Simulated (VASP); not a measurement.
# Sr3Cr2O8: magnetic orders

Wanted: the lowest of several collinear orders of Sr3Cr2O8. The start is a cell from a database of measured crystal structures.

Program: VASP 6.6.1. Level of theory: PBE, DFT+U (Cr d 3.5 eV), spin-polarised, from parallel moments; plane waves and PAW (Sr_sv, Cr_pv, O), in the first sound run; inputs show where later runs differ. Results are calculated unless marked as measured.

Most raw output is cut from this account.

## Step 1: The starting structure

The structure is trigonal, space group R-3m (No. 166). The conventional cell has a = 5.562 Å, b = 5.562 Å, c = 20.221 Å, α = 90.00°, β = 90.00°, γ = 120.00°. Sr has 6 O at 2.61 Å nearest. Nearest to Sr lie 10 O at 2.43 to 2.84 Å. Nearest to Cr lie 4 O at 1.66 to 1.75 Å. O has 1 Cr at 1.66 Å and 1 Sr at 2.43 Å nearest. O has 1 Cr at 1.75 Å and 4 Sr at 2.57 to 2.84 Å nearest. Farther neighbours and most contacts between anions are not listed.

## Step 2: Magnetic order, start order ferro

Each run starts from other signs of the moments at the same geometry and cutoff; gentle mixing helps it keep them. Any wave vector in a name is a fraction of the reciprocal vectors of the first cell as typed.

Input file INCAR:

```
SYSTEM = Sr3Cr2O8
PREC = Normal
ENCUT = 480
EDIFF = 1E-06
NELM = 150
ISMEAR = -1
SIGMA = 0.1
LREAL = .FALSE.
ALGO = Normal
GGA = PE
NBANDS = 62
ISPIN = 2
MAGMOM = 0 0 0 3 3 0 0 0 0 0 0 0 0
LDAU = .TRUE.
LDAUTYPE = 2
LDAUL = -1 2 -1
LDAUU = 0 3.5 0
LDAUJ = 0 0 0
LDAUPRINT = 1
LASPH = .TRUE.
LMAXMIX = 4
LORBIT = 11
LWAVE = .FALSE.
LCHARG = .TRUE.
KPAR = 4
AMIX = 0.2
BMIX = 1E-04
AMIX_MAG = 0.8
BMIX_MAG = 1E-04
```

Input file POSCAR:

```
Sr3Cr2O8
1.0
    2.7810000000      1.6056110986      6.7403300000
   -2.7810000000      1.6056110986      6.7403300000
    0.0000000000     -3.2112221972      6.7403300000
Sr Cr O
3 2 8
Direct
    0.0000000000      0.0000000000      0.0000000000
    0.2030000000      0.2030000000      0.2030000000
    0.7970000000      0.7970000000      0.7970000000
    0.4050000000      0.4050000000      0.4050000000
    0.5950000000      0.5950000000      0.5950000000
    0.3230000000      0.3230000000      0.3230000000
    0.6770000000      0.6770000000      0.6770000000
    0.7330000000      0.2250000000      0.7330000000
    0.7330000000      0.7330000000      0.2250000000
    0.2250000000      0.7330000000      0.7330000000
    0.2670000000      0.7750000000      0.2670000000
    0.7750000000      0.2670000000      0.2670000000
    0.2670000000      0.2670000000      0.7750000000
```

Input file KPOINTS:

```
Automatic mesh
0
Gamma
6 6 6
0 0 0
```

PAW data sets: Sr_sv, Cr_pv and O (PBE family, release 64).

The run is started by

```sh
mpirun -np 4 vasp_std
```

Run time: 4.1 min. Hardware: 4 MPI ranks of AMD EPYC 7R43, shared host; peak memory 2.3 GiB.

The magnetic state follows from one typed start and may not be the lowest.

Numbers from this step:

- electronic cycles: 19
- electrons: 102
- free energy (TOTEN): -88.2060 eV
- energy at zero smearing: -88.1103 eV
- Fermi energy: 3.532 eV
- moment of the cell, from the last line of the log: 2 μB
- metallic: yes

Spin moment in the PAW sphere by atom:

```
atom  spin moment in the PAW sphere (μB)
 Sr1                                0.00
 Sr2                                0.00
 Sr3                                0.00
 Cr4                                1.22
 Cr5                                1.22
  O6                               -0.05
  O7                               -0.05
  O8                               -0.06
  O9                               -0.06
 O10                               -0.06
 O11                               -0.06
 O12                               -0.06
 O13                               -0.06
```

Force by atom:

```
atom  x (eV/Å)  y (eV/Å)  z (eV/Å)  size
 Sr1      0.00      0.00      0.00  0.00
 Sr2      0.00      0.00     -0.05  0.05
 Sr3      0.00      0.00      0.05  0.05
 Cr4      0.00      0.00      2.31  2.31
 Cr5      0.00      0.00     -2.31  2.31
  O6      0.00      0.00     -1.14  1.14
  O7      0.00      0.00      1.14  1.14
  O8     -0.69      0.40      0.49  0.94
  O9      0.00     -0.80      0.49  0.94
 O10      0.69      0.40      0.49  0.94
 O11      0.69     -0.40     -0.49  0.94
 O12     -0.69     -0.40     -0.49  0.94
 O13      0.00      0.80     -0.49  0.94
```

Spin density in the ac plane of the conventional cell at fractional y = 0.000, with atoms of Sr and Cr and O within 0.2 Å of it.

Ten even steps from '0' (-0.1 e/Å³) to '9' (1.2 e/Å³), each cell a mean:
```
000000000000000
000000000000000
000000000000000
000000000000000
000000000000000
000000000000000
000000000000000
000000000000000
000000000000000
951000000000038
110000000000012
000000000000000
000000000000000
321000000000013
841000000000027
000000000000000
000000000000000
000000000000000
000000000000000
000000000000000
000000000000000
000000000000000
000000000000000
000000000000000
```
Columns run along a (5.6 Å), rows up along c (20.2 Å), edges of the conventional cell, whose origin can differ from the input's. Atoms in or near the plane, at fractional coordinates: Sr at (0.00, 0.00), Sr at (0.00, 0.20), Sr at (0.00, 0.80), Cr at (0.00, 0.41), Cr at (0.00, 0.60), O at (0.00, 0.32), O at (0.00, 0.68), O at (0.50, 0.23), O at (0.50, 0.77).

Valence density in the ac plane of the conventional cell at fractional y = 0.000, with atoms of Sr and Cr and O within 0.2 Å of it. It is the smooth field of the valence electrons, not physical close to the nuclei.

Ten steps, logarithmic in the rise over the least value, from '_' (0.03 × 1e0 e/Å³) to '@' (9.54 × 1e0 e/Å³), each cell a mean:
```
****==..________________--++**
::..::::::..______..::::::..::
__..::==--::..__..::--==--::__
==--::......________......::--
##**++::..::==++++--....--**##
**++--....==##@@%%++::..::++**
==--..____..--====::..____::--
%%##==..________________::++%%
##++--..________________::==**
@@%%==--::..______..::::--##@@
##++--==--::..__..::--==--==**
____........________......____
__....::::..______....::....__
%%**====--::..____::--====++##
@@%%==::....________..::--**@@
##**--..________________::==##
%%**--..________________::++%%
--::..____::==**++--..____::--
##**==....==##@@%%++::..--++**
##**==..__..--==--::....--++##
::::::::::..______....::::::::
__..::====::..__..::--==--::__
--::::......________......::--
##**==..________________--**##
```
Columns run along a (5.6 Å), rows up along c (20.2 Å), edges of the conventional cell, whose origin can differ from the input's. Atoms in or near the plane, at fractional coordinates: Sr at (0.00, 0.00), Sr at (0.00, 0.20), Sr at (0.00, 0.80), Cr at (0.00, 0.41), Cr at (0.00, 0.60), O at (0.00, 0.32), O at (0.00, 0.68), O at (0.50, 0.23), O at (0.50, 0.77).

The largest moment at the end is 1.22 μB, and the moments of the cell sum to 2.00 μB.

## Step 3: Magnetic order, start order antiferro

This step: PBE, DFT+U (Cr d 3.5 eV), spin-polarised, from moments of both signs; plane waves and PAW (Sr_sv, Cr_pv, O) (VASP 6.6.1).

INCAR, as its differences from that of step 2:

```diff
@@ -12,3 +12,3 @@
 ISPIN = 2
-MAGMOM = 0 0 0 3 3 0 0 0 0 0 0 0 0
+MAGMOM = 0 0 0 3 -3 0 0 0 0 0 0 0 0
 LDAU = .TRUE.
```

POSCAR is that of step 2.

KPOINTS is that of step 2.

The run is started by

```sh
mpirun -np 4 vasp_std
```

The job ended after 5.1 min (4 MPI ranks; peak memory 2.3 GiB).

This step gave:

```yaml
electronic_cycles: 20
free_energy_toten: -88.1606 eV
energy_at_zero_smearing: -88.0532 eV
```

Spin moment in the PAW sphere by atom:

```
atom  spin moment in the PAW sphere (μB)
 Sr1                                0.00
 Sr2                                0.00
 Sr3                                0.00
 Cr4                                1.21
 Cr5                               -1.21
  O6                               -0.05
  O7                                0.05
  O8                                0.05
  O9                                0.05
 O10                                0.05
 O11                               -0.05
 O12                               -0.05
 O13                               -0.05
```

Force by atom:

```
atom  x (eV/Å)  y (eV/Å)  z (eV/Å)  size
 Sr1      0.00      0.00      0.00  0.00
 Sr2      0.00      0.00     -0.06  0.06
 Sr3      0.00      0.00      0.06  0.06
 Cr4      0.00      0.00      2.28  2.28
 Cr5      0.00      0.00     -2.28  2.28
  O6      0.00      0.00     -1.09  1.09
  O7      0.00      0.00      1.09  1.09
  O8     -0.66      0.38      0.51  0.92
  O9      0.00     -0.77      0.51  0.92
 O10      0.66      0.38      0.51  0.92
 O11      0.66     -0.38     -0.51  0.92
 O12     -0.66     -0.38     -0.51  0.92
 O13      0.00      0.77     -0.51  0.92
```

Spin density in the ac plane of the conventional cell at fractional y = 0.000, with atoms of Sr and Cr and O within 0.2 Å of it.

Values in e/Å³, 24 rows by 15 columns, each cell a mean:
```
 0.0  0.0  0.0  0.0  0.0  0.0  0.0  0.0  0.0  0.0  0.0  0.0  0.0  0.0  0.0
 0.0  0.0  0.0  0.0  0.0  0.0  0.0  0.0  0.0  0.0  0.0  0.0  0.0  0.0  0.0
 0.0  0.0  0.0  0.0  0.0  0.0  0.0  0.0  0.0  0.0  0.0  0.0  0.0  0.0  0.0
 0.0  0.0  0.0  0.0  0.0  0.0  0.0  0.0  0.0  0.0  0.0  0.0  0.0  0.0  0.0
 0.0  0.0  0.0  0.0  0.0  0.0  0.0  0.0  0.0  0.0  0.0  0.0  0.0  0.0  0.0
 0.0  0.0  0.0  0.0  0.0  0.0  0.0 -0.1  0.0  0.0  0.0  0.0  0.0  0.0  0.0
 0.0  0.0  0.0  0.0  0.0  0.0  0.0  0.0  0.0  0.0  0.0  0.0  0.0  0.0  0.0
 0.1  0.0  0.0  0.0  0.0  0.0  0.0  0.0  0.0  0.0  0.0  0.0  0.0  0.0  0.1
 0.0  0.0  0.0  0.0  0.0  0.0  0.0  0.0  0.0  0.0  0.0  0.0  0.0  0.0  0.0
-1.2 -0.6 -0.1  0.0  0.0  0.0  0.0  0.0  0.0  0.0  0.0  0.0  0.0 -0.3 -1.0
-0.2 -0.1  0.0  0.0  0.0  0.0  0.0  0.0  0.0  0.0  0.0  0.0  0.0 -0.1 -0.2
 0.0  0.0  0.0  0.0  0.0  0.0  0.0  0.0  0.0  0.0  0.0  0.0  0.0  0.0  0.0
 0.0  0.0  0.0  0.0  0.0  0.0  0.0  0.0  0.0  0.0  0.0  0.0  0.0  0.0  0.0
 0.4  0.3  0.1  0.0  0.0  0.0  0.0  0.0  0.0  0.0  0.0  0.0  0.0  0.1  0.4
 1.0  0.5  0.1  0.0  0.0  0.0  0.0  0.0  0.0  0.0  0.0  0.0  0.0  0.3  0.8
 0.0  0.0  0.0  0.0  0.0  0.0  0.0  0.0  0.0  0.0  0.0  0.0  0.0  0.0  0.0
-0.1  0.0  0.0  0.0  0.0  0.0  0.0  0.0  0.0  0.0  0.0  0.0  0.0  0.0  0.0
 0.0  0.0  0.0  0.0  0.0  0.0  0.0  0.0  0.0  0.0  0.0  0.0  0.0  0.0  0.0
 0.0  0.0  0.0  0.0  0.0  0.0  0.0  0.1  0.0  0.0  0.0  0.0  0.0  0.0  0.0
 0.0  0.0  0.0  0.0  0.0  0.0  0.0  0.0  0.0  0.0  0.0  0.0  0.0  0.0  0.0
 0.0  0.0  0.0  0.0  0.0  0.0  0.0  0.0  0.0  0.0  0.0  0.0  0.0  0.0  0.0
 0.0  0.0  0.0  0.0  0.0  0.0  0.0  0.0  0.0  0.0  0.0  0.0  0.0  0.0  0.0
 0.0  0.0  0.0  0.0  0.0  0.0  0.0  0.0  0.0  0.0  0.0  0.0  0.0  0.0  0.0
 0.0  0.0  0.0  0.0  0.0  0.0  0.0  0.0  0.0  0.0  0.0  0.0  0.0  0.0  0.0
```
Columns run along a (5.6 Å), rows up along c (20.2 Å), edges of the conventional cell, whose origin can differ from the input's. Atoms in or near the plane, at fractional coordinates: Sr at (0.00, 0.00), Sr at (0.00, 0.20), Sr at (0.00, 0.80), Cr at (0.00, 0.41), Cr at (0.00, 0.60), O at (0.00, 0.32), O at (0.00, 0.68), O at (0.50, 0.23), O at (0.50, 0.77).

Valence density in the ac plane of the conventional cell at fractional y = 0.000, with atoms of Sr and Cr and O within 0.2 Å of it. It is the smooth field of the valence electrons, not physical close to the nuclei.

Values in units of 1e0 e/Å³, 24 rows by 15 columns, each cell a mean:
```
2.3 1.7 0.7 0.1 0.0 0.0 0.0 0.0 0.0 0.0 0.0 0.1 0.4 1.2 2.1
0.2 0.2 0.2 0.2 0.2 0.1 0.1 0.1 0.1 0.1 0.2 0.2 0.2 0.2 0.2
0.1 0.1 0.3 0.6 0.5 0.3 0.1 0.1 0.1 0.2 0.4 0.6 0.4 0.2 0.1
0.6 0.4 0.2 0.2 0.1 0.1 0.1 0.1 0.1 0.1 0.1 0.2 0.2 0.3 0.5
3.0 2.3 0.9 0.2 0.1 0.2 0.7 1.3 1.0 0.4 0.1 0.1 0.5 1.7 2.8
2.0 1.4 0.5 0.1 0.2 0.7 2.9 6.2 4.6 1.3 0.3 0.1 0.3 1.0 1.8
0.6 0.4 0.1 0.1 0.1 0.2 0.4 0.8 0.6 0.3 0.1 0.1 0.1 0.2 0.5
6.0 2.7 0.6 0.1 0.0 0.0 0.1 0.1 0.1 0.0 0.0 0.1 0.3 1.4 4.7
2.6 1.3 0.4 0.1 0.0 0.0 0.0 0.0 0.0 0.0 0.0 0.1 0.2 0.7 2.1
9.5 4.8 0.9 0.3 0.2 0.1 0.1 0.0 0.1 0.1 0.2 0.3 0.4 2.5 8.0
2.5 1.2 0.5 0.6 0.5 0.3 0.1 0.1 0.1 0.2 0.4 0.6 0.5 0.7 2.0
0.1 0.1 0.1 0.1 0.1 0.1 0.1 0.0 0.1 0.1 0.1 0.1 0.1 0.1 0.1
0.1 0.1 0.1 0.2 0.2 0.1 0.1 0.1 0.1 0.1 0.2 0.2 0.2 0.1 0.1
4.4 2.1 0.7 0.6 0.5 0.3 0.1 0.1 0.1 0.2 0.4 0.6 0.6 1.2 3.6
8.2 4.1 0.7 0.2 0.2 0.1 0.1 0.0 0.0 0.1 0.1 0.2 0.4 2.1 6.8
3.3 1.6 0.4 0.1 0.0 0.0 0.0 0.0 0.0 0.0 0.0 0.1 0.2 0.9 2.6
5.0 2.3 0.5 0.1 0.0 0.0 0.1 0.1 0.1 0.1 0.0 0.1 0.2 1.2 4.0
0.5 0.3 0.1 0.1 0.1 0.3 0.8 1.6 1.2 0.4 0.1 0.1 0.1 0.2 0.4
2.5 1.8 0.7 0.2 0.2 0.6 2.9 6.1 4.6 1.3 0.3 0.1 0.4 1.3 2.3
2.6 1.9 0.8 0.2 0.1 0.1 0.4 0.6 0.5 0.2 0.1 0.1 0.4 1.4 2.4
0.3 0.2 0.2 0.2 0.2 0.1 0.1 0.1 0.1 0.1 0.2 0.2 0.2 0.2 0.3
0.1 0.1 0.3 0.6 0.6 0.3 0.1 0.1 0.1 0.2 0.4 0.6 0.4 0.2 0.1
0.4 0.3 0.2 0.2 0.2 0.1 0.1 0.1 0.1 0.1 0.1 0.2 0.2 0.2 0.3
2.8 2.1 0.8 0.2 0.0 0.0 0.0 0.0 0.0 0.0 0.0 0.1 0.4 1.5 2.6
```
Columns run along a (5.6 Å), rows up along c (20.2 Å), edges of the conventional cell, whose origin can differ from the input's. Atoms in or near the plane, at fractional coordinates: Sr at (0.00, 0.00), Sr at (0.00, 0.20), Sr at (0.00, 0.80), Cr at (0.00, 0.41), Cr at (0.00, 0.60), O at (0.00, 0.32), O at (0.00, 0.68), O at (0.50, 0.23), O at (0.50, 0.77).

The largest moment at the end is 1.21 μB, and the moments of the cell sum to 0.00 μB.

## Step 4: Summary

This step: collinear magnetic orders, PBE, DFT+U (Cr d 3.5 eV); plane waves and PAW (VASP 6.6.1).

No new run; the numbers come from the runs before.

This step gave:

```yaml
mean_moment_in_the_lowest_run: 1.223 μB
```

Orders, by row:

```
    order  signs  energy above the lowest (meV/magnetic atom)  total moment (μB)  mean moment on carriers (μB)  gap on the mesh (eV)  signs at the end, of the atoms given a moment
    ferro     ++                                            0                  2                         1.223                     0                                             ++
antiferro     +-                                        28.56                  0                         1.205                     0                                             +-
```

## Step 5: Outcome

* lowest order: fm
* mean moment in the lowest run: 1.22 μB

What this shows: The lowest run started as ferro and holds 1.22 μB on average over the atoms that were given a moment; the next state, from antiferro, lies 28.6 meV a magnetic atom higher. It ends with the signs ++ and a net moment of 2.00 μB a cell: all moments parallel. Only these collinear orders were tried, and their comparison leaves spin-orbit coupling out.

[Lines on the potential files, build, host, timing and source positions are cut from VASP's logs without a mark.]

[Logs are printed without paths, hosts, clocks, repeated set-up lines and the standing remarks that a program may print on its own settings, such as how far it seeks lower states.]

[Hosts, paths, dates, database ids (printed as entryN), source tags and the programs' standing remarks are cut or masked in the printed files.]

[Runs that stopped without an error message from VASP are left out.]

[In band tables of VASP the shares of atoms and orbitals are scaled to a sum of 1 inside the atoms' spheres.]
